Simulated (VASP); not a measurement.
Input:

```
CELL_PARAMETERS angstrom
      0.00000     3.11732     3.11732
      3.11732     0.00000     3.11732
      3.11732     3.11732     0.00000
ATOMIC_POSITIONS crystal
  Sn 0.00000 0.00000 0.00000
  Te 0.50000 0.50000 0.50000
```

Calculation: LDA (Ceperley-Alder, Perdew-Zunger), VASP's LDA PAW potentials (set 64) (plane waves; VASP). Numerical set-up: 530 eV cut-off, 7×7×7 Γ-centred mesh, Gaussian smearing of 0.050 eV, potentials Sn_d Te.

### Question
Give the elastic stiffness tensor with the ions relaxed (GPa, in the frame of the cell).

### Answer

|  | xx | yy | zz | yz | xz | xy |
|---|---|---|---|---|---|---|
| xx | 150 | 1.0 | 1.0 | 0.0 | 0.0 | 0.0 |
| yy | 1.0 | 150 | 1.0 | 0.0 | 0.0 | 0.0 |
| zz | 1.0 | 1.0 | 150 | 0.0 | 0.0 | 0.0 |
| yz | 0.0 | 0.0 | 0.0 | 18.0 | 0.0 | 0.0 |
| xz | 0.0 | 0.0 | 0.0 | 0.0 | 18.0 | 0.0 |
| xy | 0.0 | 0.0 | 0.0 | 0.0 | 0.0 | 18.0 |

### Question
Estimate the Hill bulk modulus, Hill shear modulus, Young's modulus, Poisson's ratio.

### Answer

```json
{
 "hill_bulk_modulus": "50.6 GPa",
 "hill_shear_modulus": "33.2 GPa",
 "Young's modulus": "81.7 GPa",
 "Poisson's ratio": "0.230"
}
```

Measured: C11 109 GPa (computed value off by +37.0 %), C12 2.1 GPa (computed value off by -53.3 %), C44 9.7 GPa (computed value off by +86.1 %), as given by Oses et al., (2018), arXiv:1811.08464. The calculation is for a static lattice, while the measured C11, C12, C44 hold thermal and zero-point effects, which are part of the difference.

The compound is SnTe in the rock salt structure, which distorts at low temperature. It was relaxed first.
